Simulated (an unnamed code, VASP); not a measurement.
# Mg2TeS in two plane-wave programs, part 2 of 2

Aim: how closely do two programs agree when they are given the same cell, functional and k mesh? The cell is taken from a series of runs on this material, whose earlier steps may have relaxed, scaled, displaced or heated it; both programs get it as it stands.

VASP 6.6.1 and the unnamed code.

So far: Set-up; VASP: zone-centre phonons, PBEsol with D4.

### 3. The unnamed code: zone-centre phonons, PBEsol with D4

Level of this step: the unnamed code beside VASP: Kohn-Sham DFT, plane waves, PBEsol with D4 (unnamed code).

The unnamed code runs on its default PAW (the set named soft_2) files.

The same cell, functional and mesh now go to the unnamed code, which takes its cutoff from its data sets.

Contents of input.yaml:

```yaml
crystal:
  lattice:
    - [2.1144560018, 1.2207817418, 6.9806790455]
    - [-2.1144560018, 1.2207817418, 6.9806790455]
    - [0.0, -2.4415634836, 6.9806790455]
  atoms:
    - { symbol: Mg, position: [0.0095924203, 0.0095924203, 0.0095924203] }
    - { symbol: Mg, position: [0.4893700914, 0.4893700914, 0.4893700914] }
    - { symbol: Te, position: [0.8777453046, 0.8777453046, 0.8777453046] }
    - { symbol: S, position: [0.3732951837, 0.3732951837, 0.3732951837] }
kpoints:
  mp_grid: { grid: [9, 9, 9] }
hamiltonian:
  xc: pbesol
  dispersion: d4
scf:
  occupations: { method: fixed }
output:
  eigenvalues: true
phonons:
  method: dfpt
  dielectric: true
  rigid_motions: translations
```

Run with:

```bash
> dft run input.yaml --threads 2 --pin off --max-ram 5120MiB --backend cpu --events-out ev --progress --plain --runs-dir out
```

Numbers of over 12 decimals in the logs are rounded to 6 here.

Output:

```text
Engine: dft, x86_64-unknown-linux-gnu
Pseudopotentials: kind: paw
Pseudopotential: Mg, paw, valence charge 10, recommended cutoff 420 eV (normal), Mg.paw
Pseudopotential: Te, paw, valence charge 16, recommended cutoff 420 eV (normal), Te.paw
Pseudopotential: S, paw, valence charge 6, recommended cutoff 420 eV (normal), S.paw
Functional definition: PBEsol
  exchange = pbesol_x
  correlation = pbesol_c
Crystal: 4 atoms, lattice volume = 108.115 Å³
Basis set: ecut = 420 eV, 2111 PW (Γ), exchange–correlation on 100×100×100 points (8 copies of the dense FFT grid, shifted against one another)
Bands: 26, of which v1, the nominal top of the filled ones, is band 21 counted from 1 (20 counted from 0)
Symmetry: 6 space group operations
k-points: 205 of 729 (irreducible under 2 space group operations, time reversal used)
Non-local potential: Mg, projectors of the file, l = 0: 3, l = 1: 2, l = 2: 1
Non-local potential: Te, projectors of the file, l = 0: 2, l = 1: 2, l = 2: 2, l = 3: 2
Non-local potential: S, projectors of the file, l = 0: 2, l = 1: 2, l = 2: 2
PAW form: soft (Blöchl's): semilocal exchange-correlation on the pseudo side does not see the compensation charge
PAW frozen core: Mg, regenerated for the run's functional, and the local potential with it (the file was generated under x = pbe(κ = 0.804, μ = 0.219515), c = pbe(β = 0.066725))
PAW frozen core: Te, regenerated for the run's functional, and the local potential with it (the file was generated under x = pbe(κ = 0.804, μ = 0.219515), c = pbe(β = 0.066725))
PAW frozen core: S, regenerated for the run's functional, and the local potential with it (the file was generated under x = pbe(κ = 0.804, μ = 0.219515), c = pbe(β = 0.066725))
PAW one-centre angular grid: Mg, 110 points (default); XC on 64 Gauss nodes
PAW one-centre angular grid: Te, 590 points (default); XC on 64 Gauss nodes
PAW one-centre angular grid: S, 110 points (default); XC on 64 Gauss nodes
Initial density: superposition of atomic densities (neutral atoms: chi_scale 0, normalization atom), corrected by the library's trained network
Initial wavefunctions: pseudopotential atomic-orbital guess
Functional: x = pbesol(κ = 0.804, μ = 0.123457), c = pbesol(β = 0.046)
SCF iter   1: F=—  HF=-11615.333926 eV  |F-HF|=—  |Δ(HF+E_count)|=         —  Δρ=2.92e-3  dr2=1.70e-2  ethr=1.77e-3  ⟨swp⟩=5.0  Hψ=20617  notcnv=0  defer=611
preconditioner: auto → Resta (q_TF=auto, 2.331 Å⁻¹)  ε∞=3.5  [insulator: Δε(μ)=1.512 eV  Ē_g=9.114 eV  n_scr=28 (ndim 8)  ℏωp=14.3 eV  f_vac=0.049  ε∞_Penn≈3.5]
SCF iter   2: F=—  HF=-11615.326440 eV  |F-HF|=—  |Δ(HF+E_count)|=   7.49e-3  Δρ=1.28e-3  dr2=2.96e-3  ethr=4.05e-5  ⟨swp⟩=2.4  Hψ=9190  notcnv=0  defer=615
SCF iter   3: F=—  HF=-11615.325634 eV  |F-HF|=—  |Δ(HF+E_count)|=   8.06e-4  Δρ=3.50e-4  dr2=1.95e-4  ethr=7.04e-6  ⟨swp⟩=2.6  Hψ=9566  notcnv=0  defer=615
SCF iter   4: F=—  HF=-11615.325624 eV  |F-HF|=—  |Δ(HF+E_count)|=   1.05e-5  Δρ=1.30e-4  dr2=3.61e-5  ethr=4.63e-7  ⟨swp⟩=2.4  Hψ=8254  notcnv=0  defer=615
SCF iter   5: F=—  HF=-11615.325626 eV  |F-HF|=—  |Δ(HF+E_count)|=   2.09e-6  Δρ=3.48e-5  dr2=1.47e-6  ethr=8.60e-8  ⟨swp⟩=2.0  Hψ=6560  notcnv=0  defer=416
SCF iter   6: F=—  HF=-11615.325583 eV  |F-HF|=—  |Δ(HF+E_count)|=   4.31e-5  Δρ=9.14e-6  dr2=9.63e-8  ethr=3.51e-9  ⟨swp⟩=2.0  Hψ=9283  notcnv=0  defer=304
SCF iter   7: F=—  HF=-11615.325583 eV  |F-HF|=—  |Δ(HF+E_count)|=   6.42e-8  Δρ=2.90e-6  dr2=1.31e-8  ethr=2.29e-10  ⟨swp⟩=2.0  Hψ=9226  notcnv=0  defer=304
SCF iter   8: F=—  HF=-11615.325583 eV  |F-HF|=—  |Δ(HF+E_count)|=   9.98e-9  Δρ=6.94e-7  dr2=7.65e-10  ethr=3.12e-11  ⟨swp⟩=2.0  Hψ=9430  notcnv=0  defer=304
SCF iter   9: F=-11615.325583 eV  HF=-11615.325583 eV  |F-HF|=2.18e-11  |Δ(HF+E_count)|=  9.46e-10  Δρ=2.12e-7  dr2=6.73e-11  ethr=1.00e-12  ⟨swp⟩=13.7  Hψ=37742  notcnv=0
SCF 1 converged in 9 iterations: F = -11615.325583 eV  dr2 = 6.73e-11
  greatest PAW one-centre occupation: 1.000 electrons in one spin orbital (limit 2), on the Mg atom at site 1 (counted from 0), in its partial waves of l = 0
NSCF: frozen V_eff on 10 k-points
DFPT response loops at Γ: preconditioner auto → Resta (q_TF=auto, 2.331 Å⁻¹)  ε∞=6.5 (no band partly filled); β = 1.00, the filter's whole step (`scf.mixing.beta` (0.50) is not read by the response loops at its default; to damp them type it under 1.00, their step now; it binds the ground state too); Broyden in place of MSR1
── the response to a field inside a basis, on 10×10×10 k-points: an SCF that follows is theirs, and a resumed run solves both again ──
Bands: 22, of which v1, the nominal top of the filled ones, is band 21 counted from 1 (20 counted from 0)
k-points: 110 of 1000 (time reversal used)
Initial density: handed on by an earlier stage of this run
Initial wavefunctions: pseudopotential atomic-orbital guess (no wavefunctions were taken with the density)
Eigensolver: Dense (110 Hₖ)
SCF iter   1: F=—  HF=-11615.319135 eV  |F-HF|=—  |Δ(HF+E_count)|=         —  Δρ=7.28e-5  dr2=1.22e-6  ethr=1.00e-1
preconditioner: auto → Resta (q_TF=auto, 2.331 Å⁻¹)  ε∞=4.6  [insulator: Δε(μ)=1.461 eV  Ē_g=7.563 eV  n_scr=28 (ndim 8)  ℏωp=14.3 eV  f_vac=0.044  ε∞_Penn≈4.6]
SCF iter   2: F=—  HF=-11615.319137 eV  |F-HF|=—  |Δ(HF+E_count)|=   2.08e-6  Δρ=3.91e-5  dr2=4.04e-7  ethr=2.91e-9
SCF iter   3: F=-11615.319138 eV  HF=-11615.319138 eV  |F-HF|=2.19e-8  |Δ(HF+E_count)|=   9.32e-7  Δρ=5.86e-6  dr2=2.04e-8  ethr=9.62e-10
SCF 1 converged in 3 iterations: F = -11615.319138 eV  dr2 = 2.04e-8
DFPT response loops at Γ: preconditioner auto → Resta (q_TF=auto, 2.331 Å⁻¹)  ε∞=6.4 (no band partly filled); β = 1.00, the filter's whole step (`scf.mixing.beta` (0.50) is not read by the response loops at its default; to damp them type it under 1.00, their step now; it binds the ground state too); Broyden in place of MSR1
SCF converged after 9 iterations
Free energy (F): -11615.325583 eV
Harris-Foulkes:  -11615.325583 eV  (|F-HF|=2.18e-11)
Internal energy: -11615.325583 eV  (E = F + TS)
E sigma→0 (E₀):  -11615.325583 eV
Fermi energy:    5.045643 eV
--- Per-component energies (eV) ---
  E_band       = -1019.065442
  E_kinetic    = 441.041552
  E_local      = -5200.544056  (includes V_loc(G=0)·N_el)
  E_nonlocal   = -86.476606
  E_hartree    = 2267.207639
  E_xc         = -277.867895
  E_vxc        = -267.328744  (∫ρ·V_xc dr)
  E_paw        = -5732.198550  (= ΣΔE_a)
  E_vpaw       = -440.172590  (= ΣTr[D̂ρ^β])
  E_aug_tail   = -0.000183  (compensation charges beyond the density's cutoff)
  E_ewald      = -3026.443983
  E_disp       = -0.597990  (pairwise vdW)
  E_core_change = 0.554489  (= ΣΔE_core)
  E_smearing   = -0.000000  (= −TS)
  E_closure    = 0.000000  (closes the sum)
  Σ components = -11615.325583   (vs F -11615.325583, Δ=0.00e0)
--- Band table (eV; the first three rows and the last of 205) ---
  k-point 0: bands = [... 17 lower, 2.9825, 3.9957, 5.0456, 5.0456, 6.4677, 8.8109, 10.5128, 10.5128, ... 1 higher]
  k-point 1: bands = [... 17 lower, 2.9256, 3.9325, 4.3995, 4.9138, 6.9450, 9.3428, 10.0383, 10.5285, ... 1 higher]
  k-point 2: bands = [... 17 lower, 2.7899, 3.2496, 3.7675, 4.6187, 7.7784, 9.1705, 9.8892, 10.5948, ... 1 higher]
  k-point 204: bands = [... 17 lower, 2.9289, 2.9297, 4.4828, 4.8935, 8.0308, 9.4265, 9.8451, 10.4713, ... 1 higher]
--- Phonons (Γ-DFPT): 8 representative perturbations + reference, on 205 of 729 k-points (Σ response iterations 25) ---
  k mesh reduced under 2 symmetry operations, with k and −k counted as one. Each operation leaves every solved perturbation unchanged. A smaller set is not considered because the run solves the response to a homogeneous field
  ASR residual: 2.914e-4 → 0.000e0 eV/Å²; symmetrization residual: 1.176e-5 eV/Å²
  pairwise dispersion correction: d4 (s6 = 1.0, s8 = 1.71885698, s9 = 1.0, a1 = 0.47901421, a2_bohr = 5.96771589), with the weights of each atom's references fixed at the reference crystal's, and the forces and stress that the weights' published response gives there kept as a pressure on the atom's counted neighbours (hamiltonian.dispersion)
  ASR residual per site (eV/Å²): 6.32e-5 2.91e-4 4.32e-5 3.63e-5
  Γ frequencies (cm⁻¹): 0.00 0.00 0.00 55.69 55.69 190.59 259.86 265.46 265.46 285.24 285.24 351.81
  ε∞ (high-frequency dielectric tensor):
        5.117924     0.000000     0.000000
        0.000000     5.117924    -0.000000
        0.000000    -0.000000     5.016617
  ε⁰ (static dielectric tensor: ions relaxed, cell fixed):
        7.703672     0.000000     0.000000
        0.000000     7.703672    -0.000000
        0.000000    -0.000000     7.682026
  ε⁰ − ε∞ (ionic part):
        2.585748     0.000000     0.000000
        0.000000     2.585748    -0.000000
        0.000000    -0.000000     2.665410
  softest optical mode at Γ: 55.69 cm⁻¹; the repairs (sum rule, projections) moved no ω² at Γ by more than (2.20 cm⁻¹)²
  Born effective charges Z* (e; rows j = field, columns β = displacement):
    site 0:
         1.95482    0.00000    0.00000
         0.00000    1.95482   -0.00000
         0.00000   -0.00000    2.16057
    site 1:
         1.79014    0.00000    0.00000
         0.00000    1.79014   -0.00000
         0.00000   -0.00000    1.76232
    site 2:
        -1.72883   -0.00000   -0.00000
        -0.00000   -1.72883    0.00000
        -0.00000    0.00000   -1.78160
    site 3:
        -2.01613   -0.00000   -0.00000
        -0.00000   -2.01613    0.00000
        -0.00000    0.00000   -2.14129
  Z* charge neutrality: 2.489e-3 e pre-enforcement
  solved inside a basis spanned on kpoints, on 10×10×10 k-points, its susceptibility summed on 14×14×14: ε∞ is read to err by 1.5e-2, Z* by 1.8e-2 e (field_mesh: kpoints solves on kpoints); Z* is corrected for what the basis lacks
  optical modes at Γ without the LO–TO term, one row a degenerate level:
      ω (cm⁻¹)  modes    IR ((D/Å)²/amu)
         55.69      2             0.0126
        190.59      1             0.1312
        259.86      1             6.1882
[...]
optical modes at Γ + LO–TO along q̂ = [1.0000, 0.0000, 0.0000]:
      ω (cm⁻¹)  modes    IR ((D/Å)²/amu)
[...]
optical modes at Γ + LO–TO along q̂ = [0.0000, 1.0000, 0.0000]:
      ω (cm⁻¹)  modes    IR ((D/Å)²/amu)
[...]
343.95      1            10.0267
        351.81      1             4.9331
  optical modes at Γ + LO–TO along q̂ = [0.0000, 0.0000, 1.0000]:
      ω (cm⁻¹)  modes    IR ((D/Å)²/amu)
         55.69      2             0.0126
        191.26      1             0.0324
        265.46      2             4.8082
        285.24      2            15.4485
        289.83      1             2.4897
        388.95      1             8.7304
```

Wall time 6.1 min (2 threads of Intel Xeon Platinum 8375C at 2.90GHz (Ice Lake), shared host); peak memory 2.5 GiB.

In the SCF lines HF is the Harris–Foulkes energy and dr2 the Hartree energy of the density residual, in eV; the loop may stop once dr2 is under the threshold and the program's other checks hold. Hψ counts applications of the Hamiltonian.

### 4. Comparison

Known differences besides the potentials themselves: fixed occupations in the unnamed code, narrow Gaussian smearing in VASP; the data sets hold 42 valence electrons in the unnamed code (on its default PAW (the set named soft_2) files) and 16 in VASP; the cutoff is 420 eV in the unnamed code and 600 eV in VASP; the unnamed code makes its cores anew for this functional, VASP keeps those of its PBE data sets; the unnamed code takes the dispersion share of the force constants at frozen C6 weights, VASP differentiates the full forces; VASP uses finite displacements, the unnamed code perturbation theory. Total energies have different zeros and are not compared.

Compared:

| quantity | unnamed code | VASP | difference |
| --- | --- | --- | --- |
| optical mode 1 to 2 (cm⁻¹) | 55.7 | 55.5 | +0.41 % |
| optical mode 3 (cm⁻¹) | 190.6 | 191.3 | -0.35 % |
| optical mode 4 (cm⁻¹) | 259.9 | 260.8 | -0.35 % |
| optical mode 5 to 6 (cm⁻¹) | 265.5 | 266.8 | -0.51 % |
| optical mode 7 to 8 (cm⁻¹) | 285.2 | 285.3 | -0.02 % |
| optical mode 9 (cm⁻¹) | 351.8 | 352.8 | -0.29 % |

Modes are paired by rising frequency, not by their patterns, so a pair may set unlike modes beside each other; they are those without the splitting of longitudinal modes.

### 5. Outcome

```yaml
r_m_s_difference_of_the_optical_zone_centre_modes_each_program_s_sorted_by_frequency_zone_centre_phonons_pbesol_with_d4: 0.83 cm⁻¹
difference_in_optical_mode_5_to_6_zone_centre_phonons_pbesol_with_d4: -0.5 %
```

**Reading.** The r.m.s. difference of the optical zone-centre modes, each program's sorted by frequency is 0.83 cm⁻¹ (zone-centre phonons, PBEsol with D4). The data sets hold unlike numbers of valence electrons (42 in the unnamed code and 16 in VASP), so part of the differences may come from the potentials. Among the rows given in per cent, the largest difference of the zone-centre phonons, PBEsol with D4 pair is in optical mode 5 to 6, -0.5 %. How closely two codes agree says nothing of how well the functional describes the real material.

[Lines on the potential files, build, host, timing and source positions are cut from VASP's logs without a mark.]

[Logs are printed without paths, hosts, clocks, repeated set-up lines and the standing remarks that a program may print on its own settings, such as how far it seeks lower states.]

[Hosts, paths, dates, database ids (printed as entryN), source tags and the programs' standing remarks are cut or masked in the printed files.]

[VASP runs that did not converge can be left out without a line of their own.]
